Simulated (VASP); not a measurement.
VASP 6.6.1 run: TlF

INCAR

```
MAGMOM = 0.5 -0.5
ISIF = 2
LWAVE = .FALSE.
GGA = PE
PREC = Accurate
ENCUT = 520
EDIFF = 0.001
NBANDS = 17
ISPIN = 2
NELM = 120
LCHARG = .FALSE.
ISMEAR = -1
SIGMA = 0.02
LASPH = .TRUE.
IBRION = -1
LREAL = .FALSE.
NSW = 0
```

KPOINTS

```
KPOINTS created by Atomic Simulation Environment
0
Gamma
8 8 8
0 0 0
```

POSCAR

```
Tl F
 1.0000000000000000
     0.0000000000000000    2.8299513256000002    2.7563566042000001
     2.7563566042000001    0.0000000000000000    2.7563566042000001
     2.7563566042000001    2.8299513256000002    0.0000000000000000
 Tl  F
   1   1
Cartesian
  0.0000000000000000  0.0000000000000000  0.0000000000000000
  2.7563566042000001  2.8299513256000002  2.7563566042000001
```

The recommended PBE PAW datasets give the neutral cell 20 valence electrons.

Command

```
mpirun -np 1 vasp_std
```

Predict the outcome of this run.

It converged. Results: pressure 3.4 GPa; magnetic moment of the cell 0.00 μB.

OSZICAR

```
N       E                     dE             d eps       ncg     rms          rms(c)
DAV:   1     0.999727646473E+02    0.99973E+02   -0.11035E+04  4204   0.109E+03
DAV:   2    -0.570613501777E+01   -0.10568E+03   -0.10281E+03  4536   0.262E+02
DAV:   3    -0.858792017168E+01   -0.28818E+01   -0.28758E+01  4972   0.398E+01
DAV:   4    -0.860131367301E+01   -0.13394E-01   -0.13393E-01  4986   0.299E+00
DAV:   5    -0.860142696263E+01   -0.11329E-03   -0.11329E-03  4656   0.280E-01    0.739E+00
DAV:   6    -0.747414352446E+01    0.11273E+01   -0.47931E+00  4126   0.186E+01    0.334E+00
DAV:   7    -0.745238545738E+01    0.21758E-01   -0.33198E-01  4303   0.366E+00    0.162E+00
DAV:   8    -0.743115791667E+01    0.21228E-01   -0.60290E-02  4241   0.209E+00    0.958E-01
DAV:   9    -0.743199140953E+01   -0.83349E-03   -0.42429E-03  4297   0.421E-01
   1 F= -.74319914E+01 E0= -.74319914E+01  d E =-.155818E-11  mag=     0.0000
```

These settings aren't sound, so the numbers aren't properties of the crystal.

On sound settings PBE gives a gap of 2.03 eV on its mesh and a pressure of 2.3 GPa for the intended cell.

The VASP run behind this (2 atoms in its input) took 51 s (wall time) on one MPI rank of Intel Xeon Platinum 8488C. The host was shared with other jobs.
